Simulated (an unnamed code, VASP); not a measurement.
## Cross-check of CePd3 between VASP and the unnamed code

One calculation is typed for both programs; each brings its own data sets and cutoff. How far apart do they land?

Program: the unnamed code. Level of theory: plane waves, with VASP 6.6.1 beside it; relaxation of cell and atoms at PBE and relaxation of cell and atoms at r2SCAN with rVV10. Results are calculated unless marked as measured.

In doubt: a part-filled 4f shell, where there is one, can sit in one of many states, so energies may not be the lowest and differences between runs may mislead; derivatives with an open 4f shell can jump between states, which bears on forces and vibrations.

## (1) The structure

Symmetry: Pm-3m, No. 221, cubic system. The conventional cell has a = 4.180 Å, b = 4.180 Å, c = 4.180 Å, α = 90.00°, β = 90.00°, γ = 90.00°. Ce has 12 Pd at 2.96 Å nearest. Nearest to Pd lie 8 Pd at 2.96 Å and 4 Ce at 2.96 Å. Farther neighbours are not listed.

As a file:

```xyz
4
Lattice="4.1797 0.0000 0.0000 0.0000 4.1797 0.0000 0.0000 0.0000 4.1797" Properties=species:S:1:pos:R:3 pbc="T T T"
Ce    0.0000    0.0000    0.0000
Pd    2.0898    2.0898    0.0000
Pd    0.0000    2.0898    2.0898
Pd    2.0898    0.0000    2.0898
```

## (2) VASP: relaxation of cell and atoms, PBE

The relaxed volume is the usual yardstick between codes: its relative difference is about their pressure difference at one cell divided by the bulk modulus.

Lines of VASP's logs that name or quote its potential files are left out.

Contents of INCAR:

```
SYSTEM = CePd3
PREC = Accurate
ENCUT = 450
EDIFF = 1E-06
NELM = 150
ISMEAR = 1
SIGMA = 0.15
LREAL = .FALSE.
ALGO = Normal
GGA = PE
NBANDS = 29
ISPIN = 2
MAGMOM = 1 0 0 0
LMAXMIX = 6
AMIX = 0.2
BMIX = 1E-04
AMIX_MAG = 0.8
BMIX_MAG = 1E-04
LORBIT = 11
LWAVE = .FALSE.
LCHARG = .FALSE.
KPAR = 4
IBRION = 2
NSW = 50
ISIF = 3
EDIFFG = -0.004
```

Contents of POSCAR:

```
CePd3
1.0
    4.1796889315      0.0000000000      0.0000000000
    0.0000000000      4.1796889315      0.0000000000
    0.0000000000      0.0000000000      4.1796889315
Ce Pd
1 3
Direct
    0.0000000000      0.0000000000      0.0000000000
    0.5000000000      0.5000000000      0.0000000000
    0.0000000000      0.5000000000      0.5000000000
    0.5000000000      0.0000000000      0.5000000000
```

Contents of KPOINTS:

```
Automatic mesh
0
Gamma
8 8 8
0 0 0
```

The projector-augmented-wave data sets are Ce and Pd (PBE family, release 64).

On the command line:

```
$ mpirun -np 4 vasp_std
```

Numbers of over 12 decimals in the logs are rounded to 6 here.

The program printed:

```text
[banner, memory and clock lines left out]
running    4 mpi-ranks, on    1 nodes
 distrk:  each k-point on    1 cores,    4 groups
 distr:  one band on    1 cores,    1 groups

 POSCAR found type information on POSCAR CePd
 POSCAR found :  2 types and       4 ions
 LDA part: xc-table for (Slater+PW92), standard interpolation
 POSCAR, INCAR and KPOINTS ok, starting setup
 FFT: planning ... GRIDC
 FFT: planning ... GRID_SOFT
 FFT: planning ... GRID
 WAVECAR not read
 entering main loop
       N       E                     dE             d eps       ncg     rms          rms(c)
DAV:   1     0.308070628387E+03    0.30807E+03   -0.17299E+04  4068   0.157E+03
DAV:   2     0.137422842747E+02   -0.29433E+03   -0.27109E+03  4843   0.320E+02
DAV:   3    -0.243056321432E+02   -0.38048E+02   -0.34532E+02  5049   0.106E+02
DAV:   4    -0.261937142097E+02   -0.18881E+01   -0.18295E+01  6478   0.232E+01
DAV:   5    -0.262877447706E+02   -0.94031E-01   -0.93963E-01  6287   0.450E+00    0.177E+01
DAV:   6    -0.250958276177E+02    0.11919E+01   -0.50379E+00  6140   0.118E+01    0.114E+01
DAV:   7    -0.250809665373E+02    0.14861E-01   -0.25789E+00  5682   0.126E+01    0.692E+00
DAV:   8    -0.248615863454E+02    0.21938E+00   -0.10308E+00  6524   0.117E+01    0.463E+00
DAV:   9    -0.248363109320E+02    0.25275E-01   -0.19360E-01  6294   0.406E+00    0.172E+00
DAV:  10    -0.248170957029E+02    0.19215E-01   -0.36632E-02  6194   0.202E+00    0.687E-01
DAV:  11    -0.248194237100E+02   -0.23280E-02   -0.11869E-02  6132   0.757E-01    0.491E-01
DAV:  12    -0.248195713182E+02   -0.14761E-03   -0.41017E-03  5820   0.416E-01    0.129E-01
DAV:  13    -0.248196101176E+02   -0.38799E-04   -0.22207E-04  6775   0.944E-02    0.586E-02
DAV:  14    -0.248196002133E+02    0.99043E-05   -0.11753E-04  5505   0.672E-02    0.412E-02
DAV:  15    -0.248196041775E+02   -0.39642E-05   -0.19196E-05  6242   0.308E-02    0.173E-02
DAV:  16    -0.248196050101E+02   -0.83257E-06   -0.18634E-06  3558   0.118E-02
   1 F= -.24819605E+02 E0= -.24829364E+02  d E =-.248196E+02  mag=     0.2608
 curvature:   0.00 expect dE= 0.000E+00 dE for cont linesearch  0.000E+00
 trial: gam= 0.00000 g(F)=  0.000E+00 g(S)=  0.260E-01 ort = 0.000E+00 (trialstep = 0.100E+01)
 search vector abs. value=  0.260E-01
 bond charge predicted
       N       E                     dE             d eps       ncg     rms          rms(c)
DAV:   1    -0.253902679696E+02   -0.57066E+00   -0.10076E+01  4270   0.237E+01    0.596E+00
DAV:   2    -0.249345102290E+02    0.45576E+00   -0.10681E+00  4823   0.803E+00    0.262E+00
DAV:   3    -0.248720868646E+02    0.62423E-01   -0.76938E-01  6401   0.626E+00    0.213E+00
DAV:   4    -0.248215064231E+02    0.50580E-01   -0.12495E-01  5772   0.364E+00    0.638E-01
DAV:   5    -0.248188945801E+02    0.26118E-02   -0.16177E-02  5780   0.755E-01    0.470E-01
DAV:   6    -0.248171036593E+02    0.17909E-02   -0.64761E-03  7093   0.298E-01    0.267E-01
DAV:   7    -0.248174198198E+02   -0.31616E-03   -0.20523E-03  6665   0.270E-01    0.191E-01
DAV:   8    -0.248176776504E+02   -0.25783E-03   -0.69053E-04  7575   0.143E-01    0.113E-01
DAV:   9    -0.248177447942E+02   -0.67144E-04   -0.47742E-04  6741   0.154E-01    0.359E-02
DAV:  10    -0.248177222535E+02    0.22541E-04   -0.13211E-04  6461   0.104E-01    0.252E-02
DAV:  11    -0.248177190051E+02    0.32484E-05   -0.15507E-05  5827   0.431E-02    0.358E-03
DAV:  12    -0.248177189649E+02    0.40245E-07   -0.13520E-06  3309   0.756E-03
   2 F= -.24817719E+02 E0= -.24827566E+02  d E =0.188605E-02  mag=     0.2538
 trial-energy change:    0.001886  1 .order    0.002145   -0.026036    0.030326
 step:   0.4688(harm=  0.4619)  dis= 0.00000  next Energy=   -24.825735 (dE=-0.613E-02)
 bond charge predicted
       N       E                     dE             d eps       ncg     rms          rms(c)
DAV:   1    -0.250054734284E+02   -0.18775E+00   -0.28602E+00  4211   0.127E+01    0.365E+00
DAV:   2    -0.249056741440E+02    0.99799E-01   -0.43404E-01  5226   0.685E+00    0.246E+00
DAV:   3    -0.248397411031E+02    0.65933E-01   -0.28538E-01  6031   0.461E+00    0.126E+00
DAV:   4    -0.248272486887E+02    0.12492E-01   -0.60917E-02  5431   0.203E+00    0.432E-01
DAV:   5    -0.248264642385E+02    0.78445E-03   -0.37149E-03  5779   0.461E-01    0.335E-01
DAV:   6    -0.248256665116E+02    0.79773E-03   -0.11542E-03  6469   0.134E-01    0.233E-01
DAV:   7    -0.248256107582E+02    0.55753E-04   -0.14658E-03  7201   0.155E-01    0.106E-01
DAV:   8    -0.248256387049E+02   -0.27947E-04   -0.20855E-04  5131   0.922E-02    0.705E-02
DAV:   9    -0.248256559740E+02   -0.17269E-04   -0.14559E-04  7007   0.699E-02    0.303E-02
DAV:  10    -0.248256515726E+02    0.44014E-05   -0.11089E-05  6062   0.271E-02    0.251E-02
DAV:  11    -0.248256483578E+02    0.32149E-05   -0.10425E-05  5305   0.273E-02    0.679E-03
DAV:  12    -0.248256475024E+02    0.85537E-06   -0.14716E-06  2933   0.760E-03
   3 F= -.24825648E+02 E0= -.24835472E+02  d E =-.604249E-02  mag=     0.2570
 curvature:  -0.23 expect dE=-0.676E-06 dE for cont linesearch -0.676E-06
 trial: gam=-0.01049 g(F)=  0.198E-64 g(S)=  0.293E-05 ort = 0.276E-03 (trialstep = 0.894E+00)
 search vector abs. value=  0.429E-09
 reached required accuracy - stopping structural energy minimisation
```

Hardware: 4 MPI ranks of AMD EPYC 7R43 (Zen 3), shared host.

From OUTCAR (step 2):

```text
ion  position               nearest neighbor table
   1  0.000  0.000  0.000-   2 2.96   3 2.96   4 2.96   3 2.96   4 2.96   2 2.96   3 2.96   3 2.96
                             2 2.96   4 2.96   4 2.96   2 2.96
   2  0.500  0.500  0.000-   1 2.96   3 2.96   4 2.96   3 2.96   4 2.96   1 2.96   4 2.96   4 2.96
                             1 2.96   3 2.96   3 2.96   1 2.96
   3  0.000  0.500  0.500-   1 2.96   2 2.96   4 2.96   1 2.96   2 2.96   1 2.96   4 2.96   1 2.96
                             2 2.96   4 2.96   2 2.96   4 2.96
   4  0.500  0.000  0.500-   1 2.96   2 2.96   3 2.96   1 2.96   2 2.96   2 2.96   3 2.96   2 2.96
                             1 2.96   3 2.96   1 2.96   3 2.96

  LATTYP: Found a simple cubic cell.
 ALAT       =     4.1796889315

 Subroutine GETGRP returns: Found 48 space group operations
 (whereof 48 operations were pure point group operations)

The static configuration has the point symmetry O_h .

 Found     35 irreducible k-points:

   k-points           NKPTS =     35   k-points in BZ     NKDIM =     35   number of bands    NBANDS=     29

   dimension x,y,z NGX =    30 NGY =   30 NGZ =   30
   dimension x,y,z NGXF=    60 NGYF=   60 NGZF=   60

   ENCUT  =  450.0 eV  33.07 Ry    5.75 a.u.   7.23  7.23  7.23*2*pi/ulx,y,z

   NELECT =      42.0000    total number of electrons

 k-points in reciprocal lattice and weights: Automatic mesh
   0.00000000  0.00000000  0.00000000       0.002
   0.12500000  0.00000000  0.00000000       0.012
   0.25000000  0.00000000  0.00000000       0.012
   0.37500000  0.00000000  0.00000000       0.012
   0.50000000  0.00000000  0.00000000       0.006
   0.12500000  0.12500000  0.00000000       0.023
   0.25000000  0.12500000  0.00000000       0.047
   0.37500000  0.12500000  0.00000000       0.047
   0.50000000  0.12500000  0.00000000       0.023
[...]
0.50000000  0.50000000  0.37500000       0.012
   0.50000000  0.50000000  0.50000000       0.002

 average (electrostatic) potential at core
       1 -74.6075       2 -71.0995       3 -71.0995       4 -71.0995

 E-fermi :   9.8142

 spin component 1
 k-point     1 :       0.0000    0.0000    0.0000
  band No.  band energies     occupation
    ...
     22       9.7456      0.84551
     23       9.7456      0.84551
     24       9.8061      0.54556
     25       9.8061      0.54556
     26       9.8061      0.54556
     27       9.9016      0.08769
     28      12.5323     -0.00000
     29      12.5323     -0.00000

 k-point     2 :       0.1250    0.0000    0.0000
  band No.  band energies     occupation
    ...
     20       8.8506      1.00000
     21       9.7673      0.75073
     22       9.7680      0.74739
     23       9.7680      0.74739
     24       9.7841      0.66560
     25       9.8694      0.21054
     26       9.8694      0.21054
     27       9.9237      0.02999
     28      11.7637     -0.00000
     29      12.4333     -0.00000

 k-point     3 :       0.2500    0.0000    0.0000
  band No.  band energies     occupation
    ...
     17       7.9609      1.00000
     18       7.9609      1.00000
     19       8.0947      1.00000
     20       8.8513      1.00000
     21       9.5048      1.00650
     22       9.8339      0.38980
     23       9.8339      0.38980
     24       9.8827      0.15439
     25       9.9554     -0.01797
     26       9.9554     -0.01797
    ...

 k-point     4 :       0.3750    0.0000    0.0000
  band No.  band energies     occupation
    ...
     17       7.4418      1.00000
     18       7.5183      1.00000
     19       8.0350      1.00000
     20       8.6245      1.00000
     21       8.8519      1.00000
     22       9.9395      0.00132
     23       9.9395      0.00132
     24       9.9960     -0.03543
     25      10.0235     -0.03193
     26      10.0275     -0.03092
    ...

 k-point     5 :       0.5000    0.0000    0.0000
  band No.  band energies     occupation
    ...
     17       7.2714      1.00000
     18       7.7316      1.00000
     19       7.8208      1.00000
     20       8.0257      1.00000
     21       8.8522      1.00000
     22       9.9802     -0.03297
     23       9.9802     -0.03297
     24      10.0430     -0.02651
     25      10.0502     -0.02428
     26      10.1124     -0.00831
    ...

 k-point     6 :       0.1250    0.1250    0.0000
  band No.  band energies     occupation
    ...
     20       8.7343      1.00000
     21       9.7448      0.84880
     22       9.7964      0.59921
     23       9.8017      0.57003
     24       9.8075      0.53731
     25       9.9076      0.06982
     26       9.9092      0.06544
     27       9.9456     -0.00704
     28      11.7590     -0.00000
     29      11.7769     -0.00000

  Total       -0.0089944     -0.0089944     -0.0089944      0.0000000     -0.0000000     -0.0000000
  in kB       -0.2002240     -0.2002240     -0.2002240      0.0000000     -0.0000000     -0.0000000
  external PRESSURE =      -0.2002240 kB  Pullay stress =       0.0000000 kB

  energy-cutoff  :      450.00
  volume of cell :       71.97
      direct lattice vectors                 reciprocal lattice vectors
     4.159641809 -0.000000000  0.000000000     0.240405315  0.000000000  0.000000000
    -0.000000000  4.159641809  0.000000000     0.000000000  0.240405315  0.000000000
    -0.000000000 -0.000000000  4.159641809    -0.000000000 -0.000000000  0.240405315

 POSITION                                       TOTAL-FORCE (eV/Angst)
 -----------------------------------------------------------------------------------
      0.00000      0.00000      0.00000         0.000000      0.000000      0.000000
      2.07982      2.07982      0.00000         0.000000      0.000000      0.000000
     -0.00000      2.07982      2.07982        -0.000000     -0.000000      0.000000
      2.07982     -0.00000      2.07982        -0.000000     -0.000000      0.000000
 -----------------------------------------------------------------------------------
    total drift:                                0.000000      0.000000     -0.000000

  FREE ENERGIE OF THE ION-ELECTRON SYSTEM (eV)
  ---------------------------------------------------
  free  energy   TOTEN  =       -24.8256475024 eV

  energy  without entropy=      -24.8551223592  energy(sigma->0) =      -24.83547245

 reached required accuracy - stopping structural energy minimisation

 total charge
# of ion       s       p       d       f       tot
--------------------------------------------------
    1        2.084   5.678   0.975   1.010   9.747
    2        0.502   0.390   8.531   0.000   9.423
    3        0.502   0.390   8.531   0.000   9.423
    4        0.502   0.390   8.531   0.000   9.423
--------------------------------------------------
tot          3.591   6.846  26.568   1.010  38.015

 magnetization (x)
# of ion       s       p       d       f       tot
--------------------------------------------------
    1       -0.001  -0.001   0.004   0.295   0.297
    2       -0.001  -0.001  -0.014   0.000  -0.016
    3       -0.001  -0.001  -0.014   0.000  -0.016
    4       -0.001  -0.001  -0.014   0.000  -0.016
--------------------------------------------------
tot         -0.004  -0.003  -0.039   0.295   0.249

[... 6 further parts left out ...]
```

[end of part 1 of 3]

[Lines on the potential files, build, host, timing and source positions are cut from VASP's logs without a mark.]

[Logs are printed without paths, hosts, clocks, repeated set-up lines and the standing remarks that a program may print on its own settings, such as how far it seeks lower states.]

[Hosts, paths, dates, database ids (printed as entryN), source tags and the programs' standing remarks are cut or masked in the printed files.]
